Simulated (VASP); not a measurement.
# Al (Fm-3m) in VASP: notebook

One crystal, Al, is run at these levels: LDA, PBE; tasks: single point, relaxation of cell and atoms.

Program: VASP 6.6.1. These are calculated values, not measurements. Logs are shortened: lines on timing, memory, paths and dates and some standing lists are left out, and cuts for length are marked.

**1. Starting point**

Symmetry: Fm-3m, No. 225, cubic system. The conventional cell has a = 4.050 Å, b = 4.050 Å, c = 4.050 Å, α = 90.00°, β = 90.00°, γ = 90.00°. Around Al (site symmetry m-3m) lie 12 Al at 2.86 Å.

**2. Single point, LDA (grid = ENCUT=350 dk=0.6 cell=4x4x4 ISMEAR=1 SIGMA=0.1 LREAL=Auto EDIFF=1e-06)**

Contents of INCAR:

```
PREC     = Accurate       # precision mode
ENCUT    = 350            # plane-wave cutoff, eV
EDIFF    = 1E-6           # SCF threshold, eV
ISMEAR   = 1              # smearing method
SIGMA    = 0.1            # smearing width, eV
LREAL    = Auto         
LASPH    = T              # aspherical terms in the spheres
NELM     = 120            # most SCF steps
ALGO     = Fast           # electronic algorithm
ISIF     = 2              # what is computed and relaxed
LWAVE    = F              # write WAVECAR
LCHARG   = F              # write CHGCAR
GGA      = CA             # functional
NBANDS   = 160            # bands
NCORE    = 1            
KPAR     = 2
```

Contents of KPOINTS:

```
regular mesh
0
Gamma
  2 2 2
```

Contents of POSCAR:

```
Al
1.0
    0.0000000000      8.0992200000      8.0992200000
    8.0992200000      0.0000000000      8.0992200000
    8.0992200000      8.0992200000      0.0000000000
Al
64
Direct
    0.0000000000      0.0000000000      0.0000000000
    0.0000000000      0.0000000000      0.2500000000
    0.0000000000      0.0000000000      0.5000000000
    0.0000000000      0.0000000000      0.7500000000
    0.0000000000      0.2500000000      0.0000000000
    0.0000000000      0.2500000000      0.2500000000
    0.0000000000      0.2500000000      0.5000000000
    0.0000000000      0.2500000000      0.7500000000
    0.0000000000      0.5000000000      0.0000000000
    0.0000000000      0.5000000000      0.2500000000
    0.0000000000      0.5000000000      0.5000000000
    0.0000000000      0.5000000000      0.7500000000
    0.0000000000      0.7500000000      0.0000000000
    0.0000000000      0.7500000000      0.2500000000
    0.0000000000      0.7500000000      0.5000000000
    0.0000000000      0.7500000000      0.7500000000
    0.2500000000      0.0000000000      0.0000000000
    0.2500000000      0.0000000000      0.2500000000
    0.2500000000      0.0000000000      0.5000000000
    0.2500000000      0.0000000000      0.7500000000
    0.2500000000      0.2500000000      0.0000000000
    0.2500000000      0.2500000000      0.2500000000
    0.2500000000      0.2500000000      0.5000000000
    0.2500000000      0.2500000000      0.7500000000
    0.2500000000      0.5000000000      0.0000000000
    0.2500000000      0.5000000000      0.2500000000
    0.2500000000      0.5000000000      0.5000000000
    0.2500000000      0.5000000000      0.7500000000
    0.2500000000      0.7500000000      0.0000000000
    0.2500000000      0.7500000000      0.2500000000
    0.2500000000      0.7500000000      0.5000000000
    0.2500000000      0.7500000000      0.7500000000
    0.5000000000      0.0000000000      0.0000000000
    0.5000000000      0.0000000000      0.2500000000
    0.5000000000      0.0000000000      0.5000000000
    0.5000000000      0.0000000000      0.7500000000
    0.5000000000      0.2500000000      0.0000000000
    0.5000000000      0.2500000000      0.2500000000
    0.5000000000      0.2500000000      0.5000000000
    0.5000000000      0.2500000000      0.7500000000
    0.5000000000      0.5000000000      0.0000000000
    0.5000000000      0.5000000000      0.2500000000
    0.5000000000      0.5000000000      0.5000000000
    0.5000000000      0.5000000000      0.7500000000
    0.5000000000      0.7500000000      0.0000000000
    0.5000000000      0.7500000000      0.2500000000
    0.5000000000      0.7500000000      0.5000000000
    0.5000000000      0.7500000000      0.7500000000
    0.7500000000      0.0000000000      0.0000000000
    0.7500000000      0.0000000000      0.2500000000
    0.7500000000      0.0000000000      0.5000000000
    0.7500000000      0.0000000000      0.7500000000
    0.7500000000      0.2500000000      0.0000000000
    0.7500000000      0.2500000000      0.2500000000
    0.7500000000      0.2500000000      0.5000000000
    0.7500000000      0.2500000000      0.7500000000
    0.7500000000      0.5000000000      0.0000000000
    0.7500000000      0.5000000000      0.2500000000
    0.7500000000      0.5000000000      0.5000000000
    0.7500000000      0.5000000000      0.7500000000
    0.7500000000      0.7500000000      0.0000000000
    0.7500000000      0.7500000000      0.2500000000
    0.7500000000      0.7500000000      0.5000000000
    0.7500000000      0.7500000000      0.7500000000
```

Potentials or basis: VASP PAW LDA potentials, release 64 (Al).

On the command line:

```
cat potpaw_LDA.64/Al/POTCAR > POTCAR
mpirun -np 4 vasp_std > vasp.out
```

OUTCAR:

```text
PREC = Accurate
   ENCUT = 350
   EDIFF = 1E-6
   ISMEAR = 1
   LREAL = Auto
   LASPH = T
   NELM = 120
   ISIF = 2
   GGA = CA

 Found      3 irreducible k-points:

 Following reciprocal coordinates:
            Coordinates               Weight
  0.000000  0.000000  0.000000      1.000000
  0.500000  0.000000  0.000000      4.000000
  0.500000  0.500000  0.000000      3.000000
   k-points           NKPTS =      3   k-points in BZ     NKDIM =      3   number of bands    NBANDS=    160
   number of dos      NEDOS =    301   number of ions     NIONS =     64
   total plane-waves  NPLWV = 343000
   dimension x,y,z NGX =    70 NGY =   70 NGZ =   70
   dimension x,y,z NGXF=   140 NGYF=  140 NGZF=  140
   ions per type =              64
   NGX,Y,Z   is equivalent  to a cutoff of  10.16, 10.16, 10.16 a.u.
   NGXF,Y,Z  is equivalent  to a cutoff of  20.32, 20.32, 20.32 a.u.
 SYSTEM =  unknown system
   PREC   = accura    normal or accurate (medium, high low for compatibility)
   ISTART =      0    job   : 0-new  1-cont  2-samecut
   ICHARG =      2    charge: 1-file 2-atom 10-const
   ISPIN  =      1    spin polarized calculation?
   LNONCOLLINEAR =      F non collinear calculations
   LSORBIT =      F    spin-orbit coupling
   LASPH  =      T    aspherical Exc in radial PAW
   ENCUT  =  350.0 eV  25.72 Ry    5.07 a.u.  17.47 17.47 17.47*2*pi/ulx,y,z
   NELM   =    120;   NELMIN=  2; NELMDL= -5     # of ELM steps
   EDIFF  = 0.1E-05   stopping-criterion for ELM
   LREAL  =      T    real-space projection
   EDIFFG = 0.1E-04   stopping-criterion for IOM
   NSW    =      0    number of steps for IOM
[... 5 lines left out ...]
   TEBEG  =    0.0;   TEEND  =   0.0 temperature during run
   PSTRESS=    0.0 pullay stress
   NELECT =     192.0000    total number of electrons
   NUPDOWN=      -1.0000    fix difference up-down
   EMIN   =  10.00;   EMAX   =-10.00  energy-range for DOS
   EFERMI =   0.00;   METHOD = LEGACY
   ISMEAR =     1;   SIGMA  =   0.10  broadening in eV -4-tet -1-fermi 0-gaus
   EFERMI_NEDOS =   21; number of points for ismear=-14 and -15
   IALGO  =     68    algorithm
   IMIX   =      4    mixing-type and parameters
     AMIX     =   0.40;   BMIX     =  1.00
     AMIX_MAG =   1.60;   BMIX_MAG =  1.00
  volume/ion in A,a.u.               =      16.60       112.04
  Fermi-wavevector in a.u.,A,eV,Ry     =   0.925526  1.748991 11.654733  0.856599
  Thomas-Fermi vector in A             =   2.051390
   LORBIT       =      0    0 simple, 1 ext, 2 COOP (PROOUT), +10 PAW based schemes
   GGA     = CA    functional components
   LHFCALC =     F    Hartree Fock is set to
   AEXX    =    0.0000 exact exchange contribution
   IVDW    =     0    specifies the selected vdW correction
   LEPSILON=     F    determine dielectric tensor
   LRPA    =     F    only Hartree local field effects (RPA)
 non-spin polarized calculation
 RMM-DIIS sequential band-by-band and
 Methfessel and Paxton  Order N= 1 SIGMA  =   0.10
  energy-cutoff  :      350.00
  volume of cell :     1062.57
 maximum number of plane-waves:     15808
 NGX is ok and might be reduce to    70
   NGX = 35   NGY = 35   NGZ = 35

 number of electron     192.0000005 magnetization

 Free energy of the ion-electron system (eV)
  ---------------------------------------------------
  ext. energy  EPLUGINS =         0.00000000
  ---------------------------------------------------
  free energy    TOTEN  =      -267.25441313 eV

  energy without entropy =     -267.18660159  energy(sigma->0) =     -267.23180929

 E-fermi :   7.8186     XC(G=0): -10.3199

 val. band max:        7.4266551005   @ k =   0.5000   0.5000   0.0000
 cond. band min:       7.8649691124   @ k =   0.5000   0.0000   0.0000
 fundamental gap:      0.4383140119
 Fermi energy:         7.8185799204

 k-point     1 :       0.0000    0.0000    0.0000
  band No.  band energies     occupation
      1      -3.3293      2.00000
      2      -1.6506      2.00000
      3      -1.6506      2.00000
      4      -1.6506      2.00000
      5      -1.6506      2.00000
      6      -1.6506      2.00000
[... 100 lines left out ...]
    107       7.9475     -0.06973
    108       8.6924     -0.00000

 k-point     2 :       0.5000    0.0000    0.0000
  band No.  band energies     occupation
      1      -2.9078      2.00000
      2      -2.9078      2.00000
      3      -1.7897      2.00000
      4      -1.7897      2.00000
      5      -1.7897      2.00000
      6      -1.7897      2.00000
[... 100 lines left out ...]
    107       8.0945     -0.00067
    108       8.0945     -0.00067

 k-point     3 :       0.5000    0.5000    0.0000
  band No.  band energies     occupation
      1      -2.7675      2.00000
      2      -2.7675      2.00000
      3      -2.2080      2.00000
      4      -2.2080      2.00000
      5      -2.2080      2.00000
      6      -2.2080      2.00000
[... 100 lines left out ...]
    107       8.5551     -0.00000
    108       8.5551     -0.00000
 [bands above 108 left out]

------------------------ aborting loop because EDIFF is reached ----------------------------------------

  FORCE on cell =-STRESS in cart. coord.  units (eV):
  Direction    XX          YY          ZZ          XY          YZ          ZX
  --------------------------------------------------------------------------------------
  -------------------------------------------------------------------------------------
  Total      -24.3804544    -24.3804544    -24.3804544     -0.0000000     -0.0000000      0.0000000
  in kB      -36.7614636    -36.7614636    -36.7614636     -0.0000000     -0.0000000      0.0000000
  external PRESSURE =     -36.7614636 kB  Pullay stress =       0.0000000 kB

 VOLUME and BASIS-vectors are now :
 -----------------------------------------------------------------------------
  energy-cutoff  :      350.00
  volume of cell :     1062.57
      direct lattice vectors                 reciprocal lattice vectors
     0.000000000  8.099220000  8.099220000    -0.061734340  0.061734340  0.061734340
     8.099220000  0.000000000  8.099220000     0.061734340 -0.061734340  0.061734340
     8.099220000  8.099220000  0.000000000     0.061734340  0.061734340 -0.061734340

 POSITION                                       TOTAL-FORCE (eV/Angst)
 -----------------------------------------------------------------------------------
      0.00000      0.00000      0.00000        -0.000000     -0.000000      0.000000
      2.02481      2.02481      0.00000         0.000000      0.000000     -0.000000
      4.04961      4.04961      0.00000        -0.000000     -0.000000      0.000000
      6.07442      6.07442      0.00000        -0.000000     -0.000000     -0.000000
      2.02481      0.00000      2.02481         0.000000     -0.000000      0.000000
      4.04961      2.02481      2.02481         0.000000      0.000000     -0.000000
[... 56 lines left out ...]
     10.12402     10.12402     12.14883         0.000000     -0.000000      0.000000
     12.14883     12.14883     12.14883         0.000000      0.000000      0.000000
 -----------------------------------------------------------------------------------
    total drift:                               -0.000000     -0.000000     -0.000000

  FREE ENERGIE OF THE ION-ELECTRON SYSTEM (eV)
  ---------------------------------------------------
  free  energy   TOTEN  =      -267.2544131330 eV

  energy  without entropy=     -267.1866015910  energy(sigma->0) =     -267.23180929
```

It took 3.4 min on 4 MPI ranks of Intel Xeon Platinum 8488C (Sapphire Rapids), shared host; peak memory 0.41 GiB.

The run converged, but some of its settings lie outside the range that counts as converged, so its numbers aren't taken as properties of the crystal.

Results:

| Quantity | Value |
| --- | --- |
| Free energy | -267.2544 eV |
| Pressure | -3.7 GPa |
| Band gap on the k mesh | none (metal or under the smearing width) |

[end of part 1 of 2]
